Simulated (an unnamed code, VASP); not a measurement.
# Cross-check of FeSi2 (Linzhiite) between VASP and the unnamed code, part 2 of 2

One calculation is typed for both programs; each brings its own data sets. How far apart do they land? The cell is taken from a series of runs on this material, whose earlier steps may have relaxed, scaled, displaced or heated it; both programs get it as it stands.

VASP 6.6.1 and the unnamed code.

So far: The structure; the unnamed code: zone-centre phonons, PBEsol.

## 3. VASP: zone-centre phonons, PBEsol

Level of this step: PBEsol, no spin polarisation; plane waves and PAW (Si, Fe) (VASP).

The same cell, functional, mesh and smearing now go to VASP, with its own data sets.

Lines of VASP's logs that name or quote its potential files are left out.

File INCAR:

```
SYSTEM = FeSi2
PREC = Accurate
ENCUT = 600
EDIFF = 1E-08
NELM = 120
ISMEAR = 1
SIGMA = 0.2
LREAL = .FALSE.
ALGO = Normal
GGA = PS
NBANDS = 14
LASPH = .TRUE.
LORBIT = 11
LWAVE = .FALSE.
LCHARG = .FALSE.
ISIF = 2
IBRION = 8
GGA_COMPAT = .FALSE.
KPAR = 2
```

File POSCAR:

```
FeSi2
1.0
    2.6656333555      0.0000000000      0.0000000000
    0.0000000000      2.6656333555      0.0000000000
    0.0000000000      0.0000000000      5.0946113175
Si Fe
2 1
Direct
    0.5000000000      0.5000000000      0.2722864081
    0.5000000000      0.5000000000      0.7277135919
    0.0000000000      0.0000000000      0.0000000000
```

File KPOINTS:

```
Automatic mesh
0
Gamma
16 16 8
0 0 0
```

The projector-augmented-wave data sets are Si and Fe (PBE family, release 64).

Launch:

```console
> mpirun -np 2 vasp_std
```

Numbers of over 12 decimals in the logs are rounded to 6 here.

Log:

```text
[banner, memory and clock lines left out]
running    2 mpi-ranks, on    1 nodes
 distrk:  each k-point on    1 cores,    2 groups
 distr:  one band on    1 cores,    1 groups

 POSCAR found type information on POSCAR SiFe
 POSCAR found :  2 types and       3 ions
|                                                                             |
|               ----> ADVICE to this user running VASP <----                  |
|                                                                             |
|     You enforced a specific xc type in the INCAR file but a different       |
|     [... a line on the potential file left out ...]
|     I HOPE YOU KNOW WHAT YOU ARE DOING!                                     |
|                                                                             |

 LDA part: xc-table for (Slater+PW92), standard interpolation
 POSCAR, INCAR and KPOINTS ok, starting setup
 FFT: planning ... GRIDC
 FFT: planning ... GRID_SOFT
 FFT: planning ... GRID
 WAVECAR not read
 entering main loop
       N       E                     dE             d eps       ncg     rms          rms(c)
DAV:   1     0.663694155917E+02    0.66369E+02   -0.78398E+03  6348   0.130E+03
DAV:   2    -0.195728179400E+02   -0.85942E+02   -0.76761E+02  6474   0.232E+02
DAV:   3    -0.236501136677E+02   -0.40773E+01   -0.39157E+01  8456   0.557E+01
DAV:   4    -0.237429760758E+02   -0.92862E-01   -0.92748E-01  7240   0.781E+00
DAV:   5    -0.237453868739E+02   -0.24108E-02   -0.24082E-02  8590   0.135E+00    0.179E+01
DAV:   6    -0.266139077776E+02   -0.28685E+01   -0.19501E+01  8130   0.105E+02    0.193E+01
DAV:   7    -0.221125754948E+02    0.45013E+01   -0.15957E+01  8430   0.933E+01    0.535E+00
DAV:   8    -0.219820384345E+02    0.13054E+00   -0.67406E-01  8554   0.892E+00    0.188E+00
DAV:   9    -0.219493799464E+02    0.32658E-01   -0.72166E-02  8540   0.549E+00    0.711E-01
DAV:  10    -0.219476680683E+02    0.17119E-02   -0.47927E-03  7766   0.629E-01    0.109E-01
DAV:  11    -0.219476520994E+02    0.15969E-04   -0.23339E-04  8512   0.200E-01    0.644E-02
DAV:  12    -0.219476441825E+02    0.79169E-05   -0.23119E-05  8144   0.557E-02    0.161E-02
DAV:  13    -0.219476437402E+02    0.44234E-06   -0.32440E-06  8420   0.230E-02    0.778E-03
DAV:  14    -0.219476438003E+02   -0.60124E-07   -0.37398E-07  7818   0.539E-03    0.324E-03
DAV:  15    -0.219476437767E+02    0.23576E-07   -0.95995E-08  8940   0.413E-03    0.894E-04
DAV:  16    -0.219476437796E+02   -0.28535E-08   -0.55757E-09  4402   0.903E-04
   1 F= -.21947644E+02 E0= -.21947994E+02  d E =0.105068E-02
 Linear response reoptimize wavefunctions to high precision
DAV:   1    -0.219476437733E+02    0.62486E-08   -0.14614E-09  5496   0.585E-04
DAV:   2    -0.219476437734E+02   -0.15461E-10   -0.33985E-10  3960   0.183E-04
 Linear response DOF=           4
 Linear response progress:
  Degree of freedom:   1/  4
       N       E                     dE             d eps       ncg     rms          rms(c)
RMM:   1    -0.122287056929E-01   -0.12229E-01   -0.48904E-04 36300   0.871E-01
RMM:   2    -0.114322471307E-01    0.79646E-03   -0.38564E-04 22189   0.395E-01    0.690E-02
RMM:   3    -0.115026745142E-01   -0.70427E-04   -0.25854E-04 27139   0.125E-01    0.384E-02
RMM:   4    -0.116066900232E-01   -0.10402E-03   -0.35455E-05 25268   0.522E-02    0.572E-03
RMM:   5    -0.116062033468E-01    0.48668E-06   -0.65401E-06 28514   0.165E-02    0.315E-03
RMM:   6    -0.115850035965E-01    0.21200E-04   -0.10924E-06 26974   0.777E-03    0.119E-03
RMM:   7    -0.115919119793E-01   -0.69084E-05   -0.80017E-08 24455   0.337E-03    0.521E-04
RMM:   8    -0.115922156192E-01   -0.30364E-06   -0.70161E-08 25350   0.144E-03    0.232E-04
RMM:   9    -0.115921480936E-01    0.67526E-07   -0.84253E-09 28031   0.488E-04    0.468E-05
RMM:  10    -0.115919059469E-01    0.24215E-06   -0.12723E-09 28151   0.153E-04    0.155E-05
RMM:  11    -0.115920140380E-01   -0.10809E-06   -0.59769E-10 28740   0.494E-05    0.624E-06
RMM:  12    -0.115919784079E-01    0.35630E-07   -0.67570E-10 28053   0.255E-05    0.235E-06
RMM:  13    -0.115919753651E-01    0.30428E-08   -0.64959E-10 29686   0.160E-05    0.501E-07
 first order change of Fermi-energy   0.27766E-04
 force on displaced ion       1 direction 1 :  -5.123   0.000  -0.000
 Linear response progress:
  Degree of freedom:   2/  4
       N       E                     dE             d eps       ncg     rms          rms(c)
RMM:   1    -0.337549056436E-01   -0.33755E-01    0.10218E-01 14495   0.168E+00
RMM:   2    -0.314460152683E-01    0.23089E-02   -0.16297E-03  8638   0.657E-01    0.186E-01
RMM:   3    -0.318839070229E-01   -0.43789E-03   -0.16020E-03  7935   0.496E-01    0.239E-01
RMM:   4    -0.314645816806E-01    0.41933E-03   -0.73624E-04  7420   0.377E-01    0.766E-02
RMM:   5    -0.315743514184E-01   -0.10977E-03   -0.16849E-04 10207   0.913E-02    0.245E-02
RMM:   6    -0.315937099033E-01   -0.19358E-04   -0.12956E-05  9676   0.298E-02    0.972E-03
RMM:   7    -0.316031832530E-01   -0.94733E-05   -0.20798E-06  8968   0.167E-02    0.162E-03
RMM:   8    -0.316025428605E-01    0.64039E-06   -0.66455E-07 10668   0.623E-03    0.700E-04
RMM:   9    -0.316018800612E-01    0.66280E-06   -0.55176E-08 10419   0.172E-03    0.431E-04
RMM:  10    -0.316019954231E-01   -0.11536E-06   -0.97232E-09 10285   0.601E-04    0.717E-05
RMM:  11    -0.316019890509E-01    0.63722E-08   -0.28220E-09 10420   0.218E-04    0.270E-05
 first order change of Fermi-energy  -0.11575E-01
 force on displaced ion       1 direction 3 :   0.000   0.000 -20.330
 Linear response progress:
  Degree of freedom:   3/  4
       N       E                     dE             d eps       ncg     rms          rms(c)
RMM:   1    -0.164496691521E+00   -0.16450E+00   -0.85322E-02 18716   0.256E+00
RMM:   2    -0.164221852501E+00    0.27484E-03   -0.19669E-03 15326   0.542E-01    0.214E-01
RMM:   3    -0.164014689081E+00    0.20716E-03   -0.36311E-04 17832   0.134E-01    0.128E-01
RMM:   4    -0.164450310464E+00   -0.43562E-03   -0.37089E-04 18218   0.138E-01    0.100E-02
RMM:   5    -0.164388615120E+00    0.61695E-04   -0.84415E-06 18394   0.252E-02    0.663E-03
RMM:   6    -0.164379749157E+00    0.88660E-05   -0.11883E-06 15217   0.139E-02    0.588E-03
RMM:   7    -0.164372810531E+00    0.69386E-05   -0.32290E-07 14688   0.883E-03    0.755E-04
RMM:   8    -0.164367272270E+00    0.55383E-05   -0.10299E-07 19085   0.225E-03    0.309E-04
RMM:   9    -0.164366418186E+00    0.85408E-06   -0.11244E-08 18123   0.724E-04    0.114E-04
RMM:  10    -0.164365528795E+00    0.88939E-06   -0.27681E-09 18895   0.270E-04    0.437E-05
RMM:  11    -0.164365602955E+00   -0.74160E-07   -0.21502E-09 19169   0.991E-05    0.120E-05
RMM:  12    -0.164365637176E+00   -0.34221E-07   -0.21567E-09 19584   0.460E-05    0.276E-06
RMM:  13    -0.164365625973E+00    0.11203E-07   -0.21380E-09 19589   0.308E-05    0.484E-07
RMM:  14    -0.164365627442E+00   -0.14698E-08   -0.22611E-09 15914   0.266E-05    0.280E-07
 first order change of Fermi-energy   0.45149E-03
 force on displaced ion       3 direction 1 :  -9.329   0.000   0.000
 Linear response progress:
  Degree of freedom:   4/  4
       N       E                     dE             d eps       ncg     rms          rms(c)
RMM:   1    -0.188426366564E+00   -0.18843E+00   -0.10078E-01 11445   0.240E+00
RMM:   2    -0.181710142238E+00    0.67162E-02   -0.24938E-03  8031   0.763E-01    0.238E-01
RMM:   3    -0.180756965387E+00    0.95318E-03   -0.18191E-03  9839   0.293E-01    0.127E-01
RMM:   4    -0.180891796698E+00   -0.13483E-03   -0.39412E-04 10137   0.111E-01    0.598E-02
RMM:   5    -0.181179095462E+00   -0.28730E-03   -0.12023E-04  9614   0.886E-02    0.112E-02
RMM:   6    -0.181190026682E+00   -0.10931E-04   -0.69478E-06  8457   0.302E-02    0.748E-03
RMM:   7    -0.181194432836E+00   -0.44062E-05   -0.25477E-06  9159   0.144E-02    0.293E-03
RMM:   8    -0.181177467469E+00    0.16965E-04   -0.66348E-07  9942   0.536E-03    0.632E-04
RMM:   9    -0.181177732724E+00   -0.26526E-06   -0.69398E-08 10034   0.207E-03    0.545E-04
RMM:  10    -0.181176687521E+00    0.10452E-05   -0.10862E-08 10646   0.545E-04    0.295E-04
RMM:  11    -0.181176665292E+00    0.22229E-07   -0.68770E-09 10442   0.385E-04    0.528E-05
RMM:  12    -0.181176788025E+00   -0.12273E-06   -0.28217E-09 10732   0.148E-04    0.224E-05
RMM:  13    -0.181176787098E+00    0.92634E-09   -0.16695E-09 10568   0.668E-05    0.958E-06
 first order change of Fermi-energy   0.32421E-02
 force on displaced ion       3 direction 3 :   0.000   0.000 -14.173
 Linear response finished
```

OUTCAR, selected parts (step 3):

```text
ion  position               nearest neighbor table
   1  0.500  0.500  0.272-   2 2.32   3 2.34   3 2.34   3 2.34   3 2.34   2 2.77
   2  0.500  0.500  0.728-   1 2.32   3 2.34   3 2.34   3 2.34   3 2.34   1 2.77
   3  0.000  0.000  0.000-   1 2.34   2 2.34   1 2.34   2 2.34   1 2.34   2 2.34   1 2.34   2 2.34

  LATTYP: Found a simple tetragonal cell.
 ALAT       =     2.6656333555
 C/A-ratio  =     1.9112198259

 Subroutine GETGRP returns: Found 16 space group operations
 (whereof 16 operations were pure point group operations)

The static configuration has the point symmetry D_4h.

 Found    225 irreducible k-points:

   k-points           NKPTS =    225   k-points in BZ     NKDIM =    225   number of bands    NBANDS=     14

   dimension x,y,z NGX =    24 NGY =   24 NGZ =   42
   dimension x,y,z NGXF=    48 NGYF=   48 NGZF=   84

   ENCUT  =  600.0 eV  44.10 Ry    6.64 a.u.   5.32  5.32 10.18*2*pi/ulx,y,z

   NELECT =      16.0000    total number of electrons

 k-points in reciprocal lattice and weights: Automatic mesh
   0.00000000  0.00000000  0.00000000       0.000
   0.06250000  0.00000000  0.00000000       0.002
   0.12500000  0.00000000  0.00000000       0.002
   0.18750000  0.00000000  0.00000000       0.002
   0.25000000  0.00000000  0.00000000       0.002
   0.31250000  0.00000000  0.00000000       0.002
   0.37500000  0.00000000  0.00000000       0.002
   0.43750000  0.00000000  0.00000000       0.002
   0.50000000  0.00000000  0.00000000       0.001
[...]
0.50000000  0.43750000  0.50000000       0.002
   0.50000000  0.50000000  0.50000000       0.000

 average (electrostatic) potential at core
       1 -79.4310       2 -79.4310       3 -39.0659

  Total        0.5512086      0.5512086      0.5633492      0.0000000      0.0000000     -0.0000000
  in kB       24.3957769     24.3957769     24.9331057      0.0000000      0.0000000     -0.0000000
  external PRESSURE =      24.5748865 kB  Pullay stress =       0.0000000 kB

  energy-cutoff  :      600.00
  volume of cell :       36.20
      direct lattice vectors                 reciprocal lattice vectors
     2.665633355  0.000000000  0.000000000     0.375145366  0.000000000  0.000000000
     0.000000000  2.665633355  0.000000000     0.000000000  0.375145366  0.000000000
     0.000000000  0.000000000  5.094611318     0.000000000  0.000000000  0.196285828

 POSITION                                       TOTAL-FORCE (eV/Angst)
 -----------------------------------------------------------------------------------
      1.33282      1.33282      1.38719         0.000000      0.000000      0.019571
      1.33282      1.33282      3.70742        -0.000000     -0.000000     -0.019571
      0.00000      0.00000      0.00000        -0.000000      0.000000      0.000000
 -----------------------------------------------------------------------------------
    total drift:                               -0.000000     -0.000000      0.000000

 Eigenvectors and eigenvalues of the dynamical matrix
 ----------------------------------------------------

   1 f  =   17.091933 THz   107.391782 2PiTHz  570.125517 cm-1    70.686523 meV
             X         Y         Z           dx          dy          dz
      1.332817  1.332817  1.387193    -0.000000   -0.000000   -0.707107
      1.332817  1.332817  3.707418     0.000000   -0.000000    0.707107
      0.000000  0.000000  0.000000    -0.000000    0.000000    0.000000

   2 f  =   11.122792 THz    69.886563 2PiTHz  371.016405 cm-1    46.000151 meV
             X         Y         Z           dx          dy          dz
      1.332817  1.332817  1.387193     0.000000    0.000000   -0.499326
      1.332817  1.332817  3.707418     0.000000    0.000000   -0.499326
      0.000000  0.000000  0.000000    -0.000000   -0.000000    0.708059

   3 f  =    9.025417 THz    56.708365 2PiTHz  301.055492 cm-1    37.326107 meV
             X         Y         Z           dx          dy          dz
      1.332817  1.332817  1.387193    -0.023595   -0.498840    0.000000
      1.332817  1.332817  3.707418    -0.023595   -0.498840    0.000000
      0.000000  0.000000  0.000000     0.033449    0.707167    0.000000

   4 f  =    9.025417 THz    56.708365 2PiTHz  301.055492 cm-1    37.326107 meV
             X         Y         Z           dx          dy          dz
      1.332817  1.332817  1.387193    -0.498840    0.023595   -0.000000
      1.332817  1.332817  3.707418    -0.498840    0.023595    0.000000
      0.000000  0.000000  0.000000     0.707167   -0.033449   -0.000000

   5 f  =    6.966212 THz    43.770003 2PiTHz  232.367833 cm-1    28.809927 meV
             X         Y         Z           dx          dy          dz
      1.332817  1.332817  1.387193    -0.000000    0.707107   -0.000000
      1.332817  1.332817  3.707418    -0.000000   -0.707107    0.000000
      0.000000  0.000000  0.000000     0.000000   -0.000000   -0.000000

   6 f  =    6.966212 THz    43.770003 2PiTHz  232.367833 cm-1    28.809927 meV
             X         Y         Z           dx          dy          dz
      1.332817  1.332817  1.387193     0.707107   -0.000000    0.000000
      1.332817  1.332817  3.707418    -0.707107    0.000000   -0.000000
      0.000000  0.000000  0.000000     0.000000    0.000000    0.000000

   7 f/i=    0.001053 THz     0.006615 2PiTHz    0.035120 cm-1     0.004354 meV
             X         Y         Z           dx          dy          dz
      1.332817  1.332817  1.387193     0.000000   -0.000000   -0.500673
      1.332817  1.332817  3.707418     0.000000   -0.000000   -0.500673
      0.000000  0.000000  0.000000     0.000000   -0.000000   -0.706154

   8 f/i=    0.002144 THz     0.013472 2PiTHz    0.071523 cm-1     0.008868 meV
             X         Y         Z           dx          dy          dz
      1.332817  1.332817  1.387193    -0.154249    0.476245   -0.000000
      1.332817  1.332817  3.707418    -0.154249    0.476245   -0.000000
      0.000000  0.000000  0.000000    -0.217617    0.671892   -0.000000

   9 f/i=    0.002144 THz     0.013472 2PiTHz    0.071523 cm-1     0.008868 meV
             X         Y         Z           dx          dy          dz
      1.332817  1.332817  1.387193     0.476245    0.154249   -0.000000
      1.332817  1.332817  3.707418     0.476245    0.154249   -0.000000
      0.000000  0.000000  0.000000     0.671892    0.217617   -0.000000

 ELASTIC MODULI CONTR FROM IONIC RELAXATION (kBar)
 Direction    XX          YY          ZZ          XY          YZ          ZX
 --------------------------------------------------------------------------------
 XX        -161.2427   -161.2427     45.5760      0.0000      0.0000      0.0000
 YY        -161.2427   -161.2427     45.5760      0.0000      0.0000      0.0000
 ZZ          45.5760     45.5760    -12.8822      0.0000     -0.0000     -0.0000
 XY           0.0000      0.0000      0.0000      0.0000      0.0000      0.0000
 YZ           0.0000      0.0000     -0.0000      0.0000   -595.1831      0.0000
 ZX           0.0000      0.0000     -0.0000      0.0000      0.0000   -466.5389
 --------------------------------------------------------------------------------
```

This run has no spin polarisation, so a moment on Fe, if there is one, isn't seen.

## 4. Side by side

Known differences besides the potentials themselves: the data sets hold 24 valence electrons in the unnamed code (on its PAW soft_1 files) and 16 in VASP; the cutoff is 420 eV in the unnamed code and 600 eV in VASP; the unnamed code makes its cores anew for this functional, VASP keeps those of its PBE data sets. Total energies have different zeros and are not compared.

The two programs side by side:

| quantity | unnamed code | VASP | difference |
| --- | --- | --- | --- |
| optical mode 1 to 2 (cm⁻¹) | 230.6 | 232.4 | -0.76 % |
| optical mode 3 to 4 (cm⁻¹) | 296.3 | 301.1 | -1.57 % |
| optical mode 5 (cm⁻¹) | 367.8 | 371.0 | -0.86 % |
| optical mode 6 (cm⁻¹) | 569.3 | 570.1 | -0.14 % |

Modes are paired by rising frequency, not by their patterns, so a pair may set unlike modes beside each other; they are those without the splitting of longitudinal modes.

## 5. What came out

| Item | Value |
| --- | --- |
| r.m.s. difference of the optical zone-centre modes, each program's sorted by frequency (zone-centre phonons, PBEsol) | 3.2 cm⁻¹ |
| difference in optical mode 3 to 4 (zone-centre phonons, PBEsol) | -1.6 % |

In words: The r.m.s. difference of the optical zone-centre modes, each program's sorted by frequency is 3.2 cm⁻¹ (zone-centre phonons, PBEsol). The data sets hold unlike numbers of valence electrons (24 in the unnamed code and 16 in VASP), so part of the differences may come from the potentials. Among the rows given in per cent, the largest difference of the zone-centre phonons, PBEsol pair is in optical mode 3 to 4, -1.6 %. How closely two codes agree says nothing of how well the functional describes the real material.

[Lines on the potential files, build, host, timing and source positions are cut from VASP's logs without a mark.]

[Logs are printed without paths, hosts, clocks, repeated set-up lines and the standing remarks that a program may print on its own settings, such as how far it seeks lower states.]

[Hosts, paths, dates, database ids (printed as entryN), source tags and the programs' standing remarks are cut or masked in the printed files.]

[VASP runs that did not converge can be left out without a line of their own.]
